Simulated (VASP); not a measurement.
# Li2Pt (rvv) (P6/mmm) in VASP: further runs

The runs below take Li2Pt (rvv) through relaxation of cell and atoms, single point, with r2SCAN+rVV10.

Everything below comes from runs of VASP 6.6.1. Logs are shortened: lines on timing, memory, paths and dates and some standing lists are left out, and cuts for length are marked.

### 1 The cell of the first run

The structure is hexagonal, space group P6/mmm (No. 191). The conventional cell has a = 4.186 Å, b = 4.186 Å, c = 2.661 Å, α = 90.00°, β = 90.00°, γ = 120.00°. Within 3.2 Å of Li (site symmetry -6m2) lie 5 Li at 2.42 to 2.66 Å and 6 Pt at 2.76 Å. Pt (site symmetry 6/mmm) has 2 Pt at 2.66 Å and 12 Li at 2.76 Å within 3.5 Å.

### 2 Relaxation of cell and atoms, r2SCAN+rVV10

POSCAR

```
Li2Pt
1.0
    4.1860000000      0.0000000000      0.0000000000
   -2.0930000000      3.6251823402      0.0000000000
    0.0000000000      0.0000000000      2.6610000000
Li Pt
2 1
Direct
    0.3333333333      0.6666666667      0.5000000000
    0.6666666667      0.3333333333      0.5000000000
    0.0000000000      0.0000000000      0.0000000000
```

INCAR.step1

```
PREC = Accurate ; ENCUT = 600
ISMEAR = 0 ; SIGMA = 0.1
LREAL = False ; LASPH = True
NELM = 100 ; GGA = PE
ALGO = Normal ; EDIFF = 1E-4
LWAVE = True ; LCHARG = False
```

INCAR.step2

```
PREC = Accurate ; ENCUT = 600
EDIFF = 1E-6 ; ISMEAR = 0
SIGMA = 0.1 ; LREAL = False
LASPH = True ; NELM = 100
ALGO = Normal ; ISIF = 3
LWAVE = False ; LCHARG = False
METAGGA = R2SCAN ; LMIXTAU = True
LUSE_VDW = True ; IVDW_NL = 2
BPARAM = 11.95 ; CPARAM = 0.0093
IBRION = 2 ; NSW = 100
EDIFFG = -0.002 ; ISTART = 1
```

KPOINTS

```
Automatic mesh
0
Gamma
  12 12 16
```

Potentials or basis: VASP PAW PBE potentials, release 64 (Li_sv, Pt).

The run is started by

```sh
cat potpaw_PBE.64/Li_sv/POTCAR potpaw_PBE.64/Pt/POTCAR > POTCAR
cp INCAR.step1 INCAR
mpirun -np 1 vasp_std > vasp.out
cp INCAR.step2 INCAR
mpirun -np 1 vasp_std > vasp.out
```

OUTCAR:

```text
PREC = Accurate
   ENCUT = 600
   EDIFF = 1E-6
   ISMEAR = 0
   LREAL = False
   LASPH = True
   NELM = 100
   ISIF = 3
   METAGGA = R2SCAN
   IVDW_NL = 2
   BPARAM = 11.95
   IBRION = 2
   NSW = 100
   EDIFFG = -0.002
   ISTART = 1

 ion  position               nearest neighbor table
   1  0.333  0.667  0.500-   2 2.42   2 2.42   2 2.42   3 2.76   3 2.76   3 2.76   3 2.76   3 2.76
                             3 2.76
   2  0.667  0.333  0.500-   1 2.42   1 2.42   1 2.42   3 2.76   3 2.76   3 2.76   3 2.76   3 2.76
                             3 2.76
   3  0.000  0.000  0.000-   1 2.76   2 2.76   1 2.76   2 2.76   1 2.76   1 2.76   2 2.76   2 2.76
                             2 2.76   2 2.76   1 2.76   1 2.76

  LATTYP: Found a hexagonal cell.
 ALAT       =     4.1860000000
 C/A-ratio  =     0.6356903966

  Lattice vectors:

 A1 = (   4.1860000000,   0.0000000000,   0.0000000000)
 A2 = (  -2.0930000000,   3.6251823402,   0.0000000000)
 A3 = (   0.0000000000,   0.0000000000,   2.6610000000)

Analysis of symmetry for initial positions (statically):
=====================================================================
 Subroutine PRICEL returns:
 Original cell was already a primitive cell.

 Routine SETGRP: Setting up the symmetry group for a
 hexagonal supercell.

 Subroutine GETGRP returns: Found 24 space group operations
 (whereof 24 operations were pure point group operations)
 out of a pool of 24 trial point group operations.

The static configuration has the point symmetry D_6h.

Analysis of symmetry for dynamics (positions and initial velocities):
=====================================================================
 Subroutine PRICEL returns:
 Original cell was already a primitive cell.

 Routine SETGRP: Setting up the symmetry group for a
 hexagonal supercell.

 Subroutine GETGRP returns: Found 24 space group operations
 (whereof 24 operations were pure point group operations)
 out of a pool of 24 trial point group operations.

The dynamic configuration has the point symmetry D_6h.

 Subroutine INISYM returns: Found 24 space group operations
 (whereof 24 operations are pure point group operations),
 and found     1 'primitive' translations

----------------------------------------------------------------------------------------

                                     Primitive cell

  volume of cell :      40.3807

  direct lattice vectors                    reciprocal lattice vectors
     4.186000000  0.000000000  0.000000000     0.238891543  0.137924097  0.000000000
    -2.093000000  3.625182340  0.000000000     0.000000000  0.275848194  0.000000000
     0.000000000  0.000000000  2.661000000     0.000000000  0.000000000  0.375798572

  length of vectors
     4.186000000  4.186000000  2.661000000     0.275848194  0.275848194  0.375798572

  position of ions in fractional coordinates (direct lattice)
     0.333333333  0.666666667  0.500000000
     0.666666667  0.333333333  0.500000000
     0.000000000  0.000000000  0.000000000

  ion indices of the primitive-cell ions
   primitive index   ion index
                 1           1
                 2           2
                 3           3

----------------------------------------------------------------------------------------

 KPOINTS: Automatic mesh

Automatic generation of k-mesh.
 Grid dimensions read from file:
 generate k-points for:   12   12   16

 Generating k-lattice:

  Cartesian coordinates                     Fractional coordinates (reciprocal lattice)
     0.019907629  0.011493675  0.000000000     0.083333333 -0.000000000  0.000000000
     0.000000000  0.022987349  0.000000000     0.000000000  0.083333333  0.000000000
     0.000000000  0.000000000  0.023487411     0.000000000  0.000000000  0.062500000

  Length of vectors
     0.022987349  0.022987349  0.023487411

  Shift w.r.t. Gamma in fractional coordinates (k-lattice)
     0.000000000  0.000000000  0.000000000

 Subroutine IBZKPT returns following result:
 ===========================================

 Found    171 irreducible k-points:

 Following reciprocal coordinates:
            Coordinates               Weight
  0.000000  0.000000  0.000000      1.000000
  0.083333 -0.000000  0.000000      6.000000
  0.166667  0.000000  0.000000      6.000000
  0.250000  0.000000  0.000000      6.000000
  0.333333  0.000000  0.000000      6.000000
  0.416667 -0.000000  0.000000      6.000000
[... 16 lines left out ...]
  0.250000  0.000000  0.062500     12.000000
  0.333333  0.000000  0.062500     12.000000
 [... further k-points ...]
   k-points           NKPTS =    171   k-points in BZ     NKDIM =    171   number of bands    NBANDS=     12
   number of dos      NEDOS =    301   number of ions     NIONS =      3
   total plane-waves  NPLWV =  31104
   dimension x,y,z NGX =    36 NGY =   36 NGZ =   24
   dimension x,y,z NGXF=    72 NGYF=   72 NGZF=   48
   ions per type =               2   1
   NGX,Y,Z   is equivalent  to a cutoff of  14.30, 14.30, 14.99 a.u.
   NGXF,Y,Z  is equivalent  to a cutoff of  28.59, 28.59, 29.99 a.u.
 SYSTEM =  unknown system
   PREC   = accura    normal or accurate (medium, high low for compatibility)
   ISTART =      1    job   : 0-new  1-cont  2-samecut
   ICHARG =      0    charge: 1-file 2-atom 10-const
   ISPIN  =      1    spin polarized calculation?
   LNONCOLLINEAR =      F non collinear calculations
   LSORBIT =      F    spin-orbit coupling
   LASPH  =      T    aspherical Exc in radial PAW
   ENCUT  =  600.0 eV  44.10 Ry    6.64 a.u.   8.36  8.36  5.31*2*pi/ulx,y,z
   NELM   =    100;   NELMIN=  2; NELMDL=  0     # of ELM steps
   EDIFF  = 0.1E-05   stopping-criterion for ELM
   LREAL  =      F    real-space projection
   EDIFFG = -.2E-02   stopping-criterion for IOM
   NSW    =    100    number of steps for IOM
   IBRION =      2    ionic relax: 0-MD 1-quasi-New 2-CG
   NFREE  =      1    steps in history (QN), initial steepest desc. (CG)
   ISIF   =      3    stress and relaxation
   ISYM   =      2    0-nonsym 1-usesym 2-fastsym
   POTIM  = 0.5000    time-step for ionic-motion
   TEBEG  =    0.0;   TEEND  =   0.0 temperature during run
   PSTRESS=    0.0 pullay stress
   NELECT =      16.0000    total number of electrons
   NUPDOWN=      -1.0000    fix difference up-down
   EMIN   =  10.00;   EMAX   =-10.00  energy-range for DOS
   EFERMI =   0.00;   METHOD = LEGACY
   ISMEAR =     0;   SIGMA  =   0.10  broadening in eV -4-tet -1-fermi 0-gaus
   EFERMI_NEDOS =   21; number of points for ismear=-14 and -15
   IALGO  =     38    algorithm
   IMIX   =      4    mixing-type and parameters
     AMIX     =   0.40;   BMIX     =  1.00
     AMIX_MAG =   1.60;   BMIX_MAG =  1.00
  volume/ion in A,a.u.               =      13.46        90.83
  Fermi-wavevector in a.u.,A,eV,Ry     =   1.202422  2.272248 19.671551  1.445818
  Thomas-Fermi vector in A             =   2.338204
   LORBIT       =      0    0 simple, 1 ext, 2 COOP (PROOUT), +10 PAW based schemes
   METAGGA = R2SCAN    functional components
   LHFCALC =     F    Hartree Fock is set to
   AEXX    =    0.0000 exact exchange contribution
   IVDW_NL    =     2    kernel type
   BPARAM     =11.9500
   IVDW    =     0    specifies the selected vdW correction
   LEPSILON=     F    determine dielectric tensor
   LRPA    =     F    only Hartree local field effects (RPA)
 conjugate gradient relaxation of ions
 non-spin polarized calculation
 Gauss-broadening in eV      SIGMA  =   0.10
  energy-cutoff  :      600.00
  volume of cell :       40.38
 maximum number of plane-waves:      1368
 NGX is ok and might be reduce to    36
   NGX = 17   NGY = 17   NGZ = 11

--------------------------------------- Ionic step        1  -------------------------------------------

 number of electron      15.9999999 magnetization

 Free energy of the ion-electron system (eV)
  ---------------------------------------------------
  ext. energy  EPLUGINS =         0.00000000
  ---------------------------------------------------
  free energy    TOTEN  =       -57.58483333 eV

  energy without entropy =      -57.58200824  energy(sigma->0) =      -57.58342078

------------------------ aborting loop because EDIFF is reached ----------------------------------------

  FORCE on cell =-STRESS in cart. coord.  units (eV):
  Direction    XX          YY          ZZ          XY          YZ          ZX
  --------------------------------------------------------------------------------------
  -------------------------------------------------------------------------------------
  Total       -0.3204079     -0.3204079     -0.6933941      0.0000000     -0.0000000      0.0000000
  in kB      -12.7127580    -12.7127580    -27.5116587      0.0000000     -0.0000000      0.0000000
  external PRESSURE =     -17.6457249 kB  Pullay stress =       0.0000000 kB
[... 170 lines left out ...]
  energy  without entropy=      -57.5861758610  energy(sigma->0) =      -57.58750802

--------------------------------------- Ionic step        6  -------------------------------------------

 number of electron      16.0000006 magnetization

 Free energy of the ion-electron system (eV)
  ---------------------------------------------------
  ext. energy  EPLUGINS =         0.00000000
  ---------------------------------------------------
  free energy    TOTEN  =       -57.58883347 eV

  energy without entropy =      -57.58614587  energy(sigma->0) =      -57.58748967

 E-fermi :   5.3769     XC(G=0): -11.0525

 val. band max:        5.3664370358   @ k =   0.2500   0.2500   0.1250
 cond. band min:       5.3796552278   @ k =   0.0000   0.0000   0.4375
 fundamental gap:      0.0132181920
 Fermi energy:         5.3768653162

 k-point     1 :       0.0000    0.0000    0.0000
  band No.  band energies     occupation
      1     -42.0767      2.00000
      2     -41.9677      2.00000
      3      -1.8156      2.00000
      4       0.5874      2.00000
      5       1.7079      2.00000
      6       1.7079      2.00000
      7       4.5892      2.00000
      8       4.5892      2.00000
      9       9.2443      0.00000
     10       9.2443      0.00000
     11      12.3895      0.00000
     12      12.3896      0.00000
[... 331 lines left out ...]
 k-point    24 :       0.3333    0.0000    0.0625
  band No.  band energies     occupation
      1     -42.0519      2.00000
      2     -41.9896      2.00000
      3      -1.1521      2.00000
      4       1.0552      2.00000
      5       1.9632      2.00000
      6       2.4565      2.00000
      7       4.0936      2.00000
      8       4.2634      2.00000
      9       5.4157      0.58299
     10       6.9238      0.00000
     11      13.6174      0.00000
     12      16.4102      0.00000

 [... further k-points ...]
[... 5 lines left out ...]
  --------------------------------------------------------------------------------------
  -------------------------------------------------------------------------------------
  Total        0.0023183      0.0023183      0.0056467      0.0000000     -0.0000000      0.0000000
  in kB        0.0938747      0.0938747      0.2286503      0.0000000     -0.0000000      0.0000000
  external PRESSURE =       0.1387999 kB  Pullay stress =       0.0000000 kB
[... 18 lines left out ...]
  FREE ENERGIE OF THE ION-ELECTRON SYSTEM (eV)
  ---------------------------------------------------
  free  energy   TOTEN  =       -57.5888334667 eV

  energy  without entropy=      -57.5861458723  energy(sigma->0) =      -57.58748967

 reached required accuracy - stopping structural energy minimisation
```

Wall time 65 min (1 thread of AMD EPYC 9R45, shared host); peak memory 0.37 GiB.

Results:

```yaml
Free_energy: -57.5888 eV
Relaxed_volume: 13.19 Å³/atom
Relaxed_cell: a = 4.159 Å, b = 4.159 Å, c = 2.642 Å, α = 90.00°, β = 90.00°, γ = 120.00°
Space_group_after_relaxing_to_0.05_Å: P6/mmm (No. 191)
Energy_gained_by_relaxing: 1.3 meV/atom
Ionic_steps: 6
Pressure_after_relaxing: 0.0 GPa
Band_gap_on_the_k_mesh: zero (band 8 reaches 6.51 eV, above the bottom of band 9 at 4.52 eV)
```

Step by step:
```
step  energy change (eV)  largest force (eV/Å)  pressure (GPa)  volume (Å³)
   1              0.0000                0.0000           -1.76        40.38
   2             -0.0035                0.0000            0.33        39.52
   3             -0.0039                0.0000           -0.21        39.74
   4             -0.0039                0.0000           -0.11        39.70
   5             -0.0040                0.0000           -0.05        39.63
   6             -0.0040                0.0000            0.01        39.57
```

Final structure:
```
Li Pt
1.0
     4.15881    0.00000    0.00000
    -2.07941    3.60164    0.00000
     0.00000    0.00000    2.64156
Li Pt
2 1
Direct
  0.33333 0.66667 0.50000
  0.66667 0.33333 0.50000
  0.00000 0.00000 0.00000
```

Levels at points of the mesh, in eV from the Fermi level:
```tsv
k point	band 4	band 5	band 6	band 7	band 8	band 9	band 10	band 11	band 12
(0.00, 0.00, 0.00)	-4.79	-3.67	-3.67	-0.79	-0.79	3.87	3.87	7.01	7.01
(0.50, 0.00, 0.00)	-4.24	-2.58	-2.57	-2.07	-0.92	-0.82	0.49	8.31	12.87
(0.00, 0.00, 0.50)	-4.18	-4.18	-2.43	-2.43	0.54	3.06	7.26	7.26	8.10
(0.50, 0.00, 0.50)	-4.42	-3.17	-1.90	-1.43	0.53	1.06	4.62	7.41	8.65
```

Caveat: the cutoff is under 1.25 times the usual one of these potentials, so pressure, stress and relaxed cells hold a basis-set (Pulay) error; the PAW data sets were made with another functional, which shifts forces and pressure a little; spin-orbit coupling is left out, which moves the levels of the heavy elements.

### 3 Single point, r2SCAN+rVV10

POSCAR is that of step 2.

INCAR.step1

```
SYSTEM = Li2Pt
PREC = Accurate ; ENCUT = 520
ISMEAR = 0 ; SIGMA = 0.1
LREAL = .FALSE. ; LASPH = .TRUE.
NELM = 100 ; NBANDS = 15
GGA = PE ; ALGO = Normal
EDIFF = 1E-4 ; LWAVE = .TRUE.
LCHARG = .FALSE.
```

INCAR.step2

```
SYSTEM = Li2Pt
PREC = Accurate ; ENCUT = 520
EDIFF = 1E-6 ; ISMEAR = 0
SIGMA = 0.1 ; LREAL = .FALSE.
LASPH = .TRUE. ; NELM = 100
ALGO = Normal ; ISIF = 2
LWAVE = .FALSE. ; LCHARG = .FALSE.
METAGGA = R2SCAN ; LMIXTAU = .TRUE.
LUSE_VDW = .TRUE. ; IVDW_NL = 2
BPARAM = 11.95 ; CPARAM = 0.0093
NBANDS = 15 ; ISTART = 1
```

KPOINTS

```
regular mesh
0
G
  6 6 6
  0 0 0
```

Potentials or basis: VASP PAW PBE potentials, release 64 (Li_sv, Pt).

The run is started by

```sh
cat potpaw_PBE.64/Li_sv/POTCAR potpaw_PBE.64/Pt/POTCAR > POTCAR
cp INCAR.step1 INCAR
mpirun -np 1 vasp_std > vasp.out
cp INCAR.step2 INCAR
mpirun -np 1 vasp_std > vasp.out
```

Wall time 3.1 min (1 thread of AMD EPYC 9R45, shared host); peak memory 0.23 GiB.

Results (log left out):

- Free energy: -57.6520 eV
- Band gap on the k mesh: zero (band 8 reaches 6.35 eV, above the bottom of band 9 at 4.42 eV)

Levels at points of the mesh, in eV from the Fermi level:
```tsv
k point	band 5	band 6	band 7	band 8	band 9	band 10	band 11	band 12
(0.00, 0.00, 0.00)	-3.62	-3.62	-0.79	-0.79	3.79	3.79	6.86	6.86
(0.50, 0.00, 0.00)	-2.56	-2.56	-2.11	-0.92	-0.82	0.47	8.08	12.71
(0.00, 0.00, 0.50)	-4.08	-2.42	-2.42	0.47	2.96	7.16	7.16	7.96
(0.50, 0.00, 0.50)	-3.14	-1.90	-1.45	0.48	1.02	4.48	7.27	8.43
```

Caveat: the k points lie up to 0.39 Å⁻¹ apart; the cutoff is under 1.25 times the usual one of these potentials, so pressure, stress and relaxed cells hold a basis-set (Pulay) error; the PAW data sets were made with another functional, which shifts forces and pressure a little; spin-orbit coupling is left out, which moves the levels of the heavy elements.
